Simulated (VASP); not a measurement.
# HgPt (P4/mmm) in VASP: notebook

HgPt is run at these levels: PBEsol; tasks: single point.

Program: VASP 6.6.1. These are calculated values, not measurements. Logs are shortened: lines on timing, memory, paths and dates and some standing lists are left out, and cuts for length are marked.

### 1 The cell of the first run

Symmetry: P4/mmm, No. 123, tetragonal system. Conventional cell: a = 3.037 Å, b = 3.037 Å, c = 3.763 Å, α = 90.00°, β = 90.00°, γ = 90.00°. Hg (site symmetry 4/mmm) has 8 Pt at 2.85 Å and 6 Hg at 3.04 to 3.76 Å within 3.8 Å. Within 3.8 Å of Pt (site symmetry 4/mmm) lie 8 Hg at 2.85 Å and 6 Pt at 3.04 to 3.76 Å.

### 2 Single point, PBEsol (biaxial strain in the a-b plane: +2.0 %, then relaxed in part)

The input, INCAR:

```
PREC = Accurate ; ENCUT = 520
EDIFF = 1E-6 ; ISMEAR = 0
SIGMA = 0.1 ; LREAL = F
LASPH = T ; NELM = 80
ALGO = Fast ; ISIF = 2
LWAVE = F ; LCHARG = F
GGA = PS ; NBANDS = 18
```

The input, KPOINTS:

```
regular mesh
0
Gamma
  14 14 12
```

The input, POSCAR:

```
HgPt
1.0
    3.0366470866      0.0000000000      0.0000000000
    0.0000000000      3.0366470866      0.0000000000
    0.0000000000      0.0000000000      3.7625922457
Hg Pt
1 1
Direct
    0.0000000000      0.0000000000      0.0000000000
    0.5000000000      0.5000000000      0.5000000000
```

Potentials or basis: VASP PAW PBE potentials, release 64 (Hg, Pt).

The run is started by

```sh
$ cat potpaw_PBE.64/Hg/POTCAR potpaw_PBE.64/Pt/POTCAR > POTCAR
$ mpirun -np 1 vasp_std > vasp.out
```

OUTCAR:

```text
PREC = Accurate
   ENCUT = 520
   EDIFF = 1E-6
   ISMEAR = 0
   LREAL = F
   LASPH = T
   NELM = 80
   ISIF = 2
   GGA = PS

 ion  position               nearest neighbor table
   1  0.000  0.000  0.000-   2 2.85   2 2.85   2 2.85   2 2.85   2 2.85   2 2.85   2 2.85   2 2.85

   2  0.500  0.500  0.500-   1 2.85   1 2.85   1 2.85   1 2.85   1 2.85   1 2.85   1 2.85   1 2.85

  LATTYP: Found a simple tetragonal cell.
 ALAT       =     3.0366470866
 C/A-ratio  =     1.2390614182

  Lattice vectors:

 A1 = (   3.0366470866,   0.0000000000,   0.0000000000)
 A2 = (   0.0000000000,   3.0366470866,   0.0000000000)
 A3 = (   0.0000000000,   0.0000000000,   3.7625922457)

Analysis of symmetry for initial positions (statically):
=====================================================================
 Subroutine PRICEL returns:
 Original cell was already a primitive cell.

 Routine SETGRP: Setting up the symmetry group for a
 simple tetragonal supercell.

 Subroutine GETGRP returns: Found 16 space group operations
 (whereof 16 operations were pure point group operations)
 out of a pool of 16 trial point group operations.

The static configuration has the point symmetry D_4h.

Analysis of symmetry for dynamics (positions and initial velocities):
=====================================================================
 Subroutine PRICEL returns:
 Original cell was already a primitive cell.

 Routine SETGRP: Setting up the symmetry group for a
 simple tetragonal supercell.

 Subroutine GETGRP returns: Found 16 space group operations
 (whereof 16 operations were pure point group operations)
 out of a pool of 16 trial point group operations.

The dynamic configuration has the point symmetry D_4h.

 Subroutine INISYM returns: Found 16 space group operations
 (whereof 16 operations are pure point group operations),
 and found     1 'primitive' translations

----------------------------------------------------------------------------------------

                                     Primitive cell

  volume of cell :      34.6957

  direct lattice vectors                    reciprocal lattice vectors
     3.036647087  0.000000000  0.000000000     0.329310576  0.000000000  0.000000000
     0.000000000  3.036647087  0.000000000     0.000000000  0.329310576  0.000000000
     0.000000000  0.000000000  3.762592246     0.000000000  0.000000000  0.265774215

  length of vectors
     3.036647087  3.036647087  3.762592246     0.329310576  0.329310576  0.265774215

  position of ions in fractional coordinates (direct lattice)
     0.000000000  0.000000000  0.000000000
     0.500000000  0.500000000  0.500000000

  ion indices of the primitive-cell ions
   primitive index   ion index
                 1           1
                 2           2

----------------------------------------------------------------------------------------

 KPOINTS: regular mesh

Automatic generation of k-mesh.
 Grid dimensions read from file:
 generate k-points for:   14   14   12

 Generating k-lattice:

  Cartesian coordinates                     Fractional coordinates (reciprocal lattice)
     0.023522184  0.000000000  0.000000000     0.071428571  0.000000000  0.000000000
     0.000000000  0.023522184  0.000000000     0.000000000  0.071428571  0.000000000
     0.000000000  0.000000000  0.022147851     0.000000000  0.000000000  0.083333333

  Length of vectors
     0.023522184  0.023522184  0.022147851

  Shift w.r.t. Gamma in fractional coordinates (k-lattice)
     0.000000000  0.000000000  0.000000000

 Subroutine IBZKPT returns following result:
 ===========================================

 Found    252 irreducible k-points:

 Following reciprocal coordinates:
            Coordinates               Weight
  0.000000  0.000000  0.000000      1.000000
  0.071429  0.000000  0.000000      4.000000
  0.142857  0.000000  0.000000      4.000000
  0.214286  0.000000  0.000000      4.000000
  0.285714  0.000000  0.000000      4.000000
  0.357143  0.000000  0.000000      4.000000
[... 16 lines left out ...]
  0.285714  0.214286  0.000000      8.000000
  0.357143  0.214286  0.000000      8.000000
 [... further k-points ...]
   k-points           NKPTS =    252   k-points in BZ     NKDIM =    252   number of bands    NBANDS=     18
   number of dos      NEDOS =    301   number of ions     NIONS =      2
   total plane-waves  NPLWV =  16128
   dimension x,y,z NGX =    24 NGY =   24 NGZ =   28
   dimension x,y,z NGXF=    48 NGYF=   48 NGZF=   56
   ions per type =               1   1
   NGX,Y,Z   is equivalent  to a cutoff of  13.14, 13.14, 12.37 a.u.
   NGXF,Y,Z  is equivalent  to a cutoff of  26.28, 26.28, 24.74 a.u.
 SYSTEM =  unknown system
   PREC   = accura    normal or accurate (medium, high low for compatibility)
   ISTART =      0    job   : 0-new  1-cont  2-samecut
   ICHARG =      2    charge: 1-file 2-atom 10-const
   ISPIN  =      1    spin polarized calculation?
   LNONCOLLINEAR =      F non collinear calculations
   LSORBIT =      F    spin-orbit coupling
   LASPH  =      T    aspherical Exc in radial PAW
   ENCUT  =  520.0 eV  38.22 Ry    6.18 a.u.   5.65  5.65  7.00*2*pi/ulx,y,z
   NELM   =     80;   NELMIN=  2; NELMDL= -5     # of ELM steps
   EDIFF  = 0.1E-05   stopping-criterion for ELM
   LREAL  =      F    real-space projection
   EDIFFG = 0.1E-04   stopping-criterion for IOM
   NSW    =      0    number of steps for IOM
   IBRION =     -1    ionic relax: 0-MD 1-quasi-New 2-CG
   NFREE  =      0    steps in history (QN), initial steepest desc. (CG)
   ISIF   =      2    stress and relaxation
   ISYM   =      2    0-nonsym 1-usesym 2-fastsym
   POTIM  = 0.5000    time-step for ionic-motion
   TEBEG  =    0.0;   TEEND  =   0.0 temperature during run
   PSTRESS=    0.0 pullay stress
   NELECT =      22.0000    total number of electrons
   NUPDOWN=      -1.0000    fix difference up-down
   EMIN   =  10.00;   EMAX   =-10.00  energy-range for DOS
   EFERMI =   0.00;   METHOD = LEGACY
   ISMEAR =     0;   SIGMA  =   0.10  broadening in eV -4-tet -1-fermi 0-gaus
   EFERMI_NEDOS =   21; number of points for ismear=-14 and -15
   IALGO  =     68    algorithm
   IMIX   =      4    mixing-type and parameters
     AMIX     =   0.40;   BMIX     =  1.00
     AMIX_MAG =   1.60;   BMIX_MAG =  1.00
  volume/ion in A,a.u.               =      17.35       117.07
  Fermi-wavevector in a.u.,A,eV,Ry     =   1.406448  2.657802 26.913643  1.978097
  Thomas-Fermi vector in A             =   2.528808
   LORBIT       =      0    0 simple, 1 ext, 2 COOP (PROOUT), +10 PAW based schemes
   GGA     = PS    functional components
   LHFCALC =     F    Hartree Fock is set to
   AEXX    =    0.0000 exact exchange contribution
   IVDW    =     0    specifies the selected vdW correction
   LEPSILON=     F    determine dielectric tensor
   LRPA    =     F    only Hartree local field effects (RPA)
 non-spin polarized calculation
 RMM-DIIS sequential band-by-band and
 Gauss-broadening in eV      SIGMA  =   0.10
  energy-cutoff  :      520.00
  volume of cell :       34.70
 maximum number of plane-waves:       952
 NGX is ok and might be reduce to    24
   NGX = 11   NGY = 11   NGZ = 13

 number of electron      22.0000006 magnetization

 Free energy of the ion-electron system (eV)
  ---------------------------------------------------
  ext. energy  EPLUGINS =         0.00000000
  ---------------------------------------------------
  free energy    TOTEN  =        -7.52629457 eV

  energy without entropy =       -7.52404832  energy(sigma->0) =       -7.52517145

 E-fermi :   6.9926     XC(G=0): -12.7898

 val. band max:        6.9728324917   @ k =   0.2143   0.0714   0.3333
 cond. band min:       7.0012716248   @ k =   0.2857   0.2143   0.5000
 fundamental gap:      0.0284391331
 Fermi energy:         6.9925714344

 k-point     1 :       0.0000    0.0000    0.0000
  band No.  band energies     occupation
      1      -3.4718      2.00000
      2      -1.5988      2.00000
      3      -1.4386      2.00000
      4      -0.0457      2.00000
      5      -0.0457      2.00000
      6       0.5109      2.00000
[... 10 lines left out ...]
     17      22.1245      0.00000
     18      24.1907      0.00000

 k-point     2 :       0.0714    0.0000    0.0000
  band No.  band energies     occupation
      1      -3.3641      2.00000
      2      -1.5526      2.00000
      3      -1.3907      2.00000
      4      -0.0777      2.00000
      5      -0.0278      2.00000
      6       0.4803      2.00000
[... 10 lines left out ...]
     17      22.4088      0.00000
     18      24.0548      0.00000

 k-point     3 :       0.1429    0.0000    0.0000
  band No.  band energies     occupation
      1      -3.0498      2.00000
      2      -1.4394      2.00000
      3      -1.2307      2.00000
      4      -0.1664      2.00000
      5       0.0231      2.00000
      6       0.3956      2.00000
[... 10 lines left out ...]
     17      22.4521      0.00000
     18      23.5419      0.00000

 k-point     4 :       0.2143    0.0000    0.0000
  band No.  band energies     occupation
      1      -2.5621      2.00000
      2      -1.2879      2.00000
      3      -0.9514      2.00000
      4      -0.2915      2.00000
      5       0.0990      2.00000
      6       0.2760      2.00000
[... 375 lines left out ...]
      4      -0.5058      2.00000
      5      -0.1184      2.00000
      6       0.1205      2.00000
[... 10 lines left out ...]
     17      22.5306      0.00000
     18      23.1705      0.00000

 k-point    23 :       0.2857    0.2143    0.0000
  band No.  band energies     occupation
      1      -1.4093      2.00000
      2      -0.7880      2.00000
      3      -0.6378      2.00000
      4      -0.4912      2.00000
      5      -0.2310      2.00000
      6       0.3047      2.00000
[... 10 lines left out ...]
     17      21.2292      0.00000
     18      21.8857      0.00000

 k-point    24 :       0.3571    0.2143    0.0000
  band No.  band energies     occupation
      1      -1.1768      2.00000
      2      -0.7588      2.00000
      3      -0.7355      2.00000
      4      -0.3816      2.00000
      5      -0.3284      2.00000
      6       0.9433      2.00000
[... 10 lines left out ...]
     17      20.2355      0.00000
     18      20.4763      0.00000

 [... further k-points ...]
[... 5 lines left out ...]
  --------------------------------------------------------------------------------------
  -------------------------------------------------------------------------------------
  Total       -0.3612401     -0.3612401      0.2737736      0.0000000      0.0000000      0.0000000
  in kB      -16.6813302    -16.6813302     12.6423059      0.0000000      0.0000000      0.0000000
  external PRESSURE =      -6.9067849 kB  Pullay stress =       0.0000000 kB

 VOLUME and BASIS-vectors are now :
 -----------------------------------------------------------------------------
  energy-cutoff  :      520.00
  volume of cell :       34.70
      direct lattice vectors                 reciprocal lattice vectors
     3.036647087  0.000000000  0.000000000     0.329310576  0.000000000  0.000000000
     0.000000000  3.036647087  0.000000000     0.000000000  0.329310576  0.000000000
     0.000000000  0.000000000  3.762592246     0.000000000  0.000000000  0.265774215

 POSITION                                       TOTAL-FORCE (eV/Angst)
 -----------------------------------------------------------------------------------
      0.00000      0.00000      0.00000         0.000000      0.000000      0.000000
      1.51832      1.51832      1.88130         0.000000      0.000000      0.000000
 -----------------------------------------------------------------------------------
    total drift:                                0.000000      0.000000     -0.000000

  FREE ENERGIE OF THE ION-ELECTRON SYSTEM (eV)
  ---------------------------------------------------
  free  energy   TOTEN  =        -7.5262945705 eV

  energy  without entropy=       -7.5240483249  energy(sigma->0) =       -7.52517145
```

Run time: 40 s. Hardware: 1 thread of Intel Xeon Platinum 8559C (Emerald Rapids), shared host; peak memory 0.27 GiB.

Results:

```
Free energy            : -7.5263 eV
Pressure               : -0.7 GPa
Band gap on the k mesh : zero (bands 11 and 12 overlap by 3.83 eV)
```

Levels at points of the mesh, in eV from the Fermi level:
```csv
k point,band 9,band 10,band 11,band 12,band 13,band 14
"(0.00, 0.00, 0.00)",-1.24,-1.24,-1.04,2.05,6.98,7.82
"(0.50, 0.00, 0.00)",-3.76,-2.48,-1.79,0.48,9.09,10.16
"(0.50, 0.50, 0.00)",-1.51,-0.37,-0.37,-0.28,3.72,4.66
"(0.00, 0.00, 0.50)",-2.34,-2.34,-2.10,-1.25,13.27,13.27
"(0.50, 0.00, 0.50)",-1.55,-1.27,-1.23,-1.11,2.60,2.85
"(0.50, 0.50, 0.50)",-1.56,-0.27,1.29,4.56,5.80,5.80
```

Caveat: the cell differs from its parent crystal (biaxial strain in the a-b plane: +2.0 %, then relaxed in part); the PAW data sets were made with another functional, which shifts forces and pressure a little; spin-orbit coupling is left out, which moves the levels of the heavy elements.

### 3 Single point, PBEsol (biaxial strain in the a-b plane: +3.0 %, then relaxed in part)

The input, INCAR:

```
PREC     = Accurate       # precision mode
ENCUT    = 520            # plane-wave cutoff, eV
EDIFF    = 1E-6           # SCF threshold, eV
ISMEAR   = 0              # smearing method
SIGMA    = 0.1            # smearing width, eV
LREAL    = F              # projectors in reciprocal space
LASPH    = T              # aspherical terms in the spheres
NELM     = 100            # most SCF steps
ALGO     = Fast           # electronic algorithm
ISIF     = 2              # what is computed and relaxed
LWAVE    = F              # write WAVECAR
LCHARG   = T              # write CHGCAR
GGA      = PS             # functional
LELF     = T              # ELF
LVHAR    = T            
NBANDS   = 18             # bands
```

KPOINTS is that of step 2.

The input, POSCAR:

```
HgPt
1.0
    3.0664181365      0.0000000000      0.0000000000
    0.0000000000      3.0664181365      0.0000000000
    0.0000000000      0.0000000000      3.7087415714
Hg Pt
1 1
Direct
    0.0000000000      0.0000000000      0.0000000000
    0.5000000000      0.5000000000      0.5000000000
```

Potentials or basis: VASP PAW PBE potentials, release 64 (Hg, Pt).

The run is started by

```sh
$ cat potpaw_PBE.64/Hg/POTCAR potpaw_PBE.64/Pt/POTCAR > POTCAR
$ mpirun -np 1 vasp_std > vasp.out
```

It took 42 s on 1 thread of Intel Xeon Platinum 8559C (Emerald Rapids), shared host; peak memory 0.27 GiB.

Results (log left out):

| Item | Value |
| --- | --- |
| Free energy | -7.5129 eV |
| Pressure | -1.5 GPa |
| Band gap on the k mesh | zero (bands 11 and 12 overlap by 3.77 eV) |

Stress tensor (GPa, compression positive):
```
-2.86  0.00  0.00
 0.00 -2.86  0.00
 0.00  0.00  1.21
```

Levels at points of the mesh, in eV from the Fermi level:
| k point | band 8 | band 9 | band 10 | band 11 | band 12 | band 13 | band 14 | band 15 |
| --- | --- | --- | --- | --- | --- | --- | --- | --- |
| (0.00, 0.00, 0.00) | -2.87 | -1.29 | -1.29 | -1.14 | 2.36 | 7.22 | 7.51 | 7.51 |
| (0.50, 0.00, 0.00) | -3.77 | -3.74 | -2.56 | -1.85 | 0.30 | 9.35 | 10.40 | 10.56 |
| (0.50, 0.50, 0.00) | -1.52 | -1.52 | -0.50 | -0.50 | -0.43 | 3.58 | 4.38 | 9.72 |
| (0.00, 0.00, 0.50) | -4.24 | -2.43 | -2.43 | -1.97 | -1.37 | 13.13 | 13.13 | 13.31 |
| (0.50, 0.00, 0.50) | -1.75 | -1.57 | -1.30 | -1.27 | -1.14 | 2.60 | 2.75 | 12.98 |
| (0.50, 0.50, 0.50) | -4.46 | -1.52 | -0.42 | 1.12 | 4.31 | 5.75 | 5.75 | 6.16 |

Caveat: the cell differs from its parent crystal (biaxial strain in the a-b plane: +3.0 %, then relaxed in part); the PAW data sets were made with another functional, which shifts forces and pressure a little; spin-orbit coupling is left out, which moves the levels of the heavy elements.

### 4 Single point, PBEsol (biaxial strain in the a-b plane: +2.0 %)

The input, INCAR:

```
SYSTEM = HgPt
PREC = Accurate
ENCUT = 520
EDIFF = 1E-6
ISMEAR = 0
SIGMA = 0.1
LREAL = .False.
LASPH = .True.
NELM = 80
ALGO = Fast
ISIF = 2
LWAVE = .False.
LCHARG = .False.
GGA = PS
NBANDS = 18
```

The input, KPOINTS:

```
Automatic mesh
0
Gamma
  14 14 12
  0 0 0
```

The input, POSCAR:

```
HgPt
1.0
    3.0366470866      0.0000000000      0.0000000000
    0.0000000000      3.0366470866      0.0000000000
    0.0000000000      0.0000000000      3.8253404182
Hg Pt
1 1
Direct
    0.0000000000      0.0000000000      0.0000000000
    0.5000000000      0.5000000000      0.5000000000
```

The run is started by

```sh
$ cat potpaw_PBE.64/Hg/POTCAR potpaw_PBE.64/Pt/POTCAR > POTCAR
$ mpirun -np 1 vasp_std > vasp.out
```

Wall time 40 s (1 thread of Intel Xeon Platinum 8559C (Emerald Rapids), shared host); peak memory 0.27 GiB.

The run converged. Its results:

```yaml
Free_energy: -7.5251 eV
Pressure: -3.5 GPa
Band_gap_on_the_k_mesh: zero (bands 11 and 12 overlap by 3.78 eV)
```

Stress tensor (GPa, compression positive):
```
-4.10  0.00  0.00
 0.00 -4.10  0.00
 0.00  0.00 -2.20
```

Levels at points of the mesh, in eV from the Fermi level:
```csv
k point,band 8,band 9,band 10,band 11,band 12,band 13,band 14,band 15
"(0.00, 0.00, 0.00)",-2.85,-1.18,-1.18,-0.95,1.88,6.62,8.00,8.00
"(0.50, 0.00, 0.00)",-3.64,-3.64,-2.34,-1.68,0.59,8.80,9.85,10.11
"(0.50, 0.50, 0.00)",-1.50,-1.50,-0.20,-0.20,-0.18,3.67,4.73,9.38
"(0.00, 0.00, 0.50)",-4.14,-2.19,-2.19,-2.11,-1.12,13.18,13.18,13.67
"(0.50, 0.00, 0.50)",-1.71,-1.51,-1.17,-1.15,-1.06,2.50,2.83,13.26
"(0.50, 0.50, 0.50)",-4.26,-1.53,-0.17,1.36,4.64,5.78,5.78,5.99
```

Caveat: the cell differs from its parent crystal (biaxial strain in the a-b plane: +2.0 %); the cell stands under tension; the PAW data sets were made with another functional, which shifts forces and pressure a little; spin-orbit coupling is left out, which moves the levels of the heavy elements.

### 5 The runs side by side

| cell | gap on the mesh (eV) | pressure (GPa) |
| --- | --- | --- |
| a = 3.037, b = 3.037, c = 3.763 Å, 2 atoms | none | -0.7 |
| a = 3.066, b = 3.066, c = 3.709 Å, 2 atoms | none | -1.5 |
| a = 3.037, b = 3.037, c = 3.825 Å, 2 atoms | none | -3.5 |

Alike in all rows: task single point; level PBEsol; potentials or basis VASP PAW PBE potentials, release 64 (Hg, Pt); no spin polarisation; k mesh 14 × 14 × 12; cutoff (eV) 520; smearing gaussian 0.1 eV.

Caveats: the PAW data sets were made with another functional, which shifts forces and pressure a little; spin-orbit coupling is left out, which moves the levels of the heavy elements; the cell stands under tension (at least some runs).

Absolute energies hang on the potentials; compare differences alone.

The gap in the log of VASP goes by the Fermi energy; the results here count the filled bands.